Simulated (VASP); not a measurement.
## Lattice vibrations of LaB6

How does the lattice of LaB6 vibrate? The start is a cell from a database of measured crystal structures.

Program: VASP 6.6.1. Level of theory: LDA; plane waves and PAW (La, B). Results are calculated unless marked as measured.

Report form: the programs' logs are mostly left out.

## 1. The structure

It takes space group Pm-3m (No. 221, cubic). The conventional cell has a = 4.157 Å, b = 4.157 Å, c = 4.157 Å, α = 90.00°, β = 90.00°, γ = 90.00°. Nearest to La lie 24 B at 3.05 Å. Nearest to B lie 6 B at 1.64 to 2.51 Å and 4 La at 3.05 Å. Farther neighbours are not listed.

Coordinates:

```xyz
7
Lattice="4.1570 0.0000 0.0000 0.0000 4.1570 0.0000 0.0000 0.0000 4.1570" Properties=species:S:1:pos:R:3 pbc="T T T"
La    0.0000    0.0000    0.0000
B     2.0785    2.0785    3.3360
B     2.0785    2.0785    0.8210
B     2.0785    3.3360    2.0785
B     3.3360    2.0785    2.0785
B     2.0785    0.8210    2.0785
B     0.8210    2.0785    2.0785
```

## 2. Relax the host

First cell and atoms are relaxed at a raised cutoff, so that later runs start from this functional's own cell.

The input, INCAR:

```
SYSTEM = LaB6
PREC = Accurate
ENCUT = 420
EDIFF = 1E-06
NELM = 120
ISMEAR = 0
SIGMA = 0.05
LREAL = .FALSE.
ALGO = Normal
GGA = CA
NBANDS = 21
LASPH = .TRUE.
LORBIT = 11
LWAVE = .FALSE.
LCHARG = .FALSE.
KPAR = 4
IBRION = 2
NSW = 40
ISIF = 3
EDIFFG = -0.02
POTIM = 0.4
```

The input, POSCAR:

```
LaB6
1.0
    4.1570000000      0.0000000000      0.0000000000
    0.0000000000      4.1570000000      0.0000000000
    0.0000000000      0.0000000000      4.1570000000
La B
1 6
Direct
    0.0000000000      0.0000000000      0.0000000000
    0.5000000000      0.5000000000      0.8025000000
    0.5000000000      0.5000000000      0.1975000000
    0.5000000000      0.8025000000      0.5000000000
    0.8025000000      0.5000000000      0.5000000000
    0.5000000000      0.1975000000      0.5000000000
    0.1975000000      0.5000000000      0.5000000000
```

The input, KPOINTS:

```
Automatic mesh
0
Gamma
5 5 5
0 0 0
```

The projector-augmented-wave data sets are La and B (LDA family, release 64).

Command:

```bash
> mpirun -np 4 vasp_std
```

Wall time 21 s (4 MPI ranks of AMD EPYC 7R43, shared host); peak memory 0.51 GiB.

This run has no spin polarisation. Its electron count is odd, so without a moment it is a metal by construction. The k-mesh is coarse for a metal. The run keeps the 48 symmetry operations of its start, so it cannot find a distortion of lower symmetry.

The steps of the relaxation:

| step | energy less that of the first step (eV) | largest force (eV/Å) | pressure (GPa) | volume (Å³) |
| --- | --- | --- | --- | --- |
| 1 | 0.0000 | 0.7399 | -7.77 | 71.84 |
| 2 | -0.0091 | 1.3357 | 4.57 | 67.78 |
| 3 | -0.0882 | 0.2608 | -1.86 | 69.68 |
| 4 | -0.0946 | 0.1489 | 0.80 | 68.57 |
| 5 | -0.0965 | 0.0130 | -0.08 | 68.93 |

| conventional cell, symmetrised | before | after | change |
| --- | --- | --- | --- |
| a (Å) | 4.157 | 4.100 | -1.4 % |
| b (Å) | 4.157 | 4.100 | -1.4 % |
| c (Å) | 4.157 | 4.100 | -1.4 % |
| volume (Å³/atom) | 10.26 | 9.85 | -4.0 % |

Final coordinates:

```xyz
7
Lattice="4.1001 0.0000 0.0000 0.0000 4.1001 0.0000 0.0000 0.0000 4.1001" Properties=species:S:1:pos:R:3 pbc="T T T"
La    0.0000    0.0000    0.0000
B     2.0501    2.0501    3.2807
B     2.0501    2.0501    0.8195
B     2.0501    3.2807    2.0501
B     3.2807    2.0501    2.0501
B     2.0501    0.8195    2.0501
B     0.8195    2.0501    2.0501
```

Numbers from this step:

| Property | Result |
| --- | --- |
| electronic cycles | 53 |
| electrons | 29 |
| free energy (TOTEN) | -54.3633 eV |
| energy at zero smearing | -54.3610 eV |
| Fermi energy | 8.765 eV |
| pressure | -0.07529 GPa |
| metallic | yes |

The run ended after 5 ionic steps, 0.097 eV below its first step, once forces and stress met EDIFFG = -0.02.

## 3. Tight relaxation

Force constants are second derivatives, so residual forces and stress must first be far smaller than in an ordinary relaxation. Mesh or cutoff differ from the step before, as the input shows, which can move the cell too.

The input, INCAR:

```
SYSTEM = LaB6
PREC = Accurate
ENCUT = 390
EDIFF = 1E-08
NELM = 120
ISMEAR = 1
SIGMA = 0.2
LREAL = .FALSE.
ALGO = Fast
GGA = CA
NBANDS = 21
LASPH = .TRUE.
LORBIT = 11
LWAVE = .FALSE.
LCHARG = .FALSE.
KPAR = 4
IBRION = 1
NSW = 30
ISIF = 3
EDIFFG = -0.002
POTIM = 0.4
```

The input, POSCAR:

```
LaB6
1.0
    4.1001351793      0.0000000000      0.0000000000
    0.0000000000      4.1001351793      0.0000000000
    0.0000000000      0.0000000000      4.1001351793
La B
1 6
Direct
    0.0000000000      0.0000000000      0.0000000000
    0.5000000000      0.5000000000      0.8001366199
    0.5000000000      0.5000000000      0.1998633801
    0.5000000000      0.8001366199      0.5000000000
    0.8001366199      0.5000000000      0.5000000000
    0.5000000000      0.1998633801      0.5000000000
    0.1998633801      0.5000000000      0.5000000000
```

The input, KPOINTS:

```
Automatic mesh
0
Gamma
8 8 8
0 0 0
```

Command:

```bash
> mpirun -np 4 vasp_std
```

The job ended after 88 s (4 MPI ranks; peak memory 0.54 GiB).

Little changed from the start: no atom moved by 0.005 Å and no cell edge by 0.1 %.

Numbers from this step:

```yaml
electronic_cycles: 114
free_energy_toten: -54.3921 eV
energy_at_zero_smearing: -54.3919 eV
fermi_energy: 8.822 eV
pressure: -7.36e-4 GPa
```

The run ended after 5 ionic steps, 0.000 eV below its first step, once forces and stress met EDIFFG = -0.002.

## 4. Force constants in the supercell

System of this step: LaB6. It takes space group Pm-3m (No. 221, cubic). Conventional cell: a = 4.099 Å, b = 4.099 Å, c = 4.099 Å, α = 90.00°, β = 90.00°, γ = 90.00°. Nearest to La lie 24 B at 3.01 Å. Nearest to B lie 6 B at 1.64 to 2.46 Å and 4 La at 3.01 Å. Farther neighbours are not listed.

Each independent atom is moved by 0.015 Å both ways; the forces give the force constants out to half the supercell.

The input, INCAR:

```
SYSTEM = LaB6
PREC = Accurate
ENCUT = 390
EDIFF = 1E-07
NELM = 120
ISMEAR = 1
SIGMA = 0.2
LREAL = .FALSE.
ALGO = Fast
GGA = CA
NBANDS = 80
LASPH = .TRUE.
LWAVE = .FALSE.
LCHARG = .FALSE.
KPAR = 4
IBRION = 6
NSW = 1
NFREE = 2
POTIM = 0.015
ISIF = 0
ADDGRID = .TRUE.
```

The input, POSCAR:

```
LaB6
1.0
   -4.0989752351      4.0989752351      4.0989752351
    4.0989752351     -4.0989752351      4.0989752351
    4.0989752351      4.0989752351     -4.0989752351
La B
4 24
Direct
    0.0000000000      0.0000000000      0.0000000000
    0.5000000000      0.5000000000      0.0000000000
    0.5000000000      0.0000000000      0.5000000000
    0.0000000000      0.5000000000      0.5000000000
    0.6500830651      0.6500830651      0.5000000000
    0.1500830651      0.1500830651      0.5000000000
    0.1500830651      0.6500830651      0.0000000000
    0.6500830651      0.1500830651      0.0000000000
    0.3499169349      0.3499169349      0.5000000000
    0.8499169349      0.8499169349      0.5000000000
    0.8499169349      0.3499169349      0.0000000000
    0.3499169349      0.8499169349      0.0000000000
    0.6500830651      0.5000000000      0.6500830651
    0.1500830651      0.0000000000      0.6500830651
    0.1500830651      0.5000000000      0.1500830651
    0.6500830651      0.0000000000      0.1500830651
    0.5000000000      0.6500830651      0.6500830651
    0.0000000000      0.1500830651      0.6500830651
    0.0000000000      0.6500830651      0.1500830651
    0.5000000000      0.1500830651      0.1500830651
    0.3499169349      0.5000000000      0.3499169349
    0.8499169349      0.0000000000      0.3499169349
    0.8499169349      0.5000000000      0.8499169349
    0.3499169349      0.0000000000      0.8499169349
    0.5000000000      0.3499169349      0.3499169349
    0.0000000000      0.8499169349      0.3499169349
    0.0000000000      0.3499169349      0.8499169349
    0.5000000000      0.8499169349      0.8499169349
```

The input, KPOINTS:

```
Automatic mesh
0
Gamma
5 5 5
0 0 0
```

Command:

```bash
> mpirun -np 4 vasp_std
```

The job ended after 39 min (4 MPI ranks; peak memory 3.2 GiB).

The last energy, forces, stress and levels in OUTCAR belong to the last displaced cell, not to the cell of POSCAR.

Numbers from this step:

* electrons: 116
* lowest frequency: -2.70e-6 cm⁻¹
* highest frequency: 1304 cm⁻¹
* dynamically stable: yes
* zero point energy: 114.1 meV/atom
* heat capacity 300: 13.42 J/K/mol of atoms
* entropy 300: 11.36 J/K/mol of atoms

No long-range dipole term. The phonon branches at the labelled points (cm⁻¹):

| point | branch 1 | branch 2 | branch 3 | branch 4 | branch 18 | branch 19 | branch 20 | branch 21 |
| --- | --- | --- | --- | --- | --- | --- | --- | --- |
| Γ | 0 | 0 | 0 | 197 | 873 | 1149 | 1149 | 1304 |
| 0.47 of the way | 77 | 77 | 107 | 210 | 893 | 1145 | 1160 | 1289 |
| X | 106 | 106 | 124 | 245 | 914 | 1140 | 1180 | 1262 |
| 0.53 of the way | 106 | 113 | 121 | 277 | 936 | 1154 | 1179 | 1240 |
| M | 106 | 120 | 120 | 276 | 950 | 1178 | 1178 | 1209 |
| 0.47 of the way | 99 | 108 | 116 | 242 | 920 | 1152 | 1165 | 1264 |
| Γ | 0 | 0 | 0 | 197 | 873 | 1149 | 1149 | 1304 |
| 0.47 of the way | 108 | 108 | 114 | 314 | 934 | 1159 | 1159 | 1257 |
| R | 119 | 119 | 119 | 288 | 1002 | 1176 | 1176 | 1176 |
| 0.47 of the way | 113 | 113 | 120 | 329 | 964 | 1161 | 1178 | 1220 |
| X | 106 | 106 | 124 | 245 | 914 | 1140 | 1180 | 1262 |
| jump to M | 106 | 120 | 120 | 276 | 950 | 1178 | 1178 | 1209 |
| 0.47 of the way | 112 | 119 | 119 | 281 | 977 | 1177 | 1177 | 1196 |
| R | 119 | 119 | 119 | 288 | 1002 | 1176 | 1176 | 1176 |

The phonon density of states has structure finer than the step of the table below, so its rows give means over 50 cm⁻¹, whole bins alone (the curve runs from -4.05 to 1330 cm⁻¹). Peaks (cm⁻¹: height): 117.4: 0.154, 607.0: 0.0995, 716.5: 0.305, 1175.4: 0.0828.

The phonon density of states by frequency; means over each step:

| frequency (cm⁻¹) | phonon density of states (states/cm⁻¹/cell) |
| --- | --- |
| 50 | 0.00160 |
| 100 | 0.0577 |
| 150 | 6.7e-4 |
| 200 | 0.00274 |
| 250 | 0.00959 |
| 300 | 0.0205 |
| 350 | 0.0154 |
| 400 | 0.0159 |
| 450 | 0.0163 |
| 500 | 0.0263 |
| 550 | 0.0224 |
| 600 | 0.0509 |
| 650 | 0 |
| 700 | 0.0586 |
| 750 | 0.00322 |
| 800 | 0.0122 |
| 850 | 0.0117 |
| 900 | 0.0210 |
| 950 | 0.0117 |
| 1000 | 0.00165 |
| 1050 | 0 |
| 1100 | 0 |
| 1150 | 0.0319 |
| 1200 | 0.0131 |
| 1250 | 0.0121 |
| 1300 | 0.00280 |

The heat capacity at constant volume by temperature:

| temperature (K) | heat capacity at constant volume (J/K/mol of atoms) |
| --- | --- |
| 0 | 0 |
| 25 | 0.295 |
| 75 | 2.89 |
| 100 | 3.98 |
| 150 | 6.38 |
| 175 | 7.66 |
| 200 | 8.94 |
| 250 | 11.3 |
| 275 | 12.4 |
| 300 | 13.4 |
| 350 | 15.2 |
| 375 | 15.9 |
| 425 | 17.3 |
| 450 | 17.8 |
| 475 | 18.4 |
| 525 | 19.3 |
| 550 | 19.6 |
| 575 | 20.0 |
| 625 | 20.6 |
| 650 | 20.9 |
| 700 | 21.3 |
| 725 | 21.6 |
| 750 | 21.7 |
| 800 | 22.1 |
| 825 | 22.2 |
| 850 | 22.4 |
| 900 | 22.6 |
| 925 | 22.7 |
| 975 | 22.9 |
| 1000 | 23.0 |

Table of vibrational entropy by temperature:

temperature (K), vibrational entropy (J/K/mol of atoms) and a bar:
```
        0        0.0 
       50        0.7 #
      100        2.6 ##
      150        4.7 ####
      200        6.8 ######
      250        9.1 ########
      275       10.2 #########
      325       12.5 ###########
      375       14.6 #############
      425       16.7 ###############
      475       18.7 ################
      525       20.6 ##################
      575       22.4 ####################
      625       24.1 #####################
      675       25.7 ######################
      725       27.2 ########################
      750       27.9 ########################
      800       29.3 ##########################
      850       30.7 ###########################
      900       32.0 ############################
      950       33.2 #############################
     1000       34.4 ##############################
```

## 5. Results

| Quantity | Value |
| --- | --- |
| highest frequency | 1304 cm⁻¹ |
| lowest frequency | -2.7e-6 cm⁻¹ |
| zero point energy | 114 meV/atom |
| heat capacity 300 | 13.4 J/K/mol of atoms |
| entropy 300 | 11.4 J/K/mol of atoms |

**Reading.** The spectrum reaches 1304 cm⁻¹, and its lowest point lies at 0 cm⁻¹. No mode is imaginary, so the structure is a local minimum as far as this supercell can tell. Frequencies between the wave vectors that fit the supercell are interpolated.

[Lines on the potential files, build, host, timing and source positions are cut from VASP's logs without a mark.]

[Logs are printed without paths, hosts, clocks, repeated set-up lines and the standing remarks that a program may print on its own settings, such as how far it seeks lower states.]

[Hosts, paths, dates, database ids (printed as entryN), source tags and the programs' standing remarks are cut or masked in the printed files.]

[Runs that stopped without an error message from VASP are left out.]
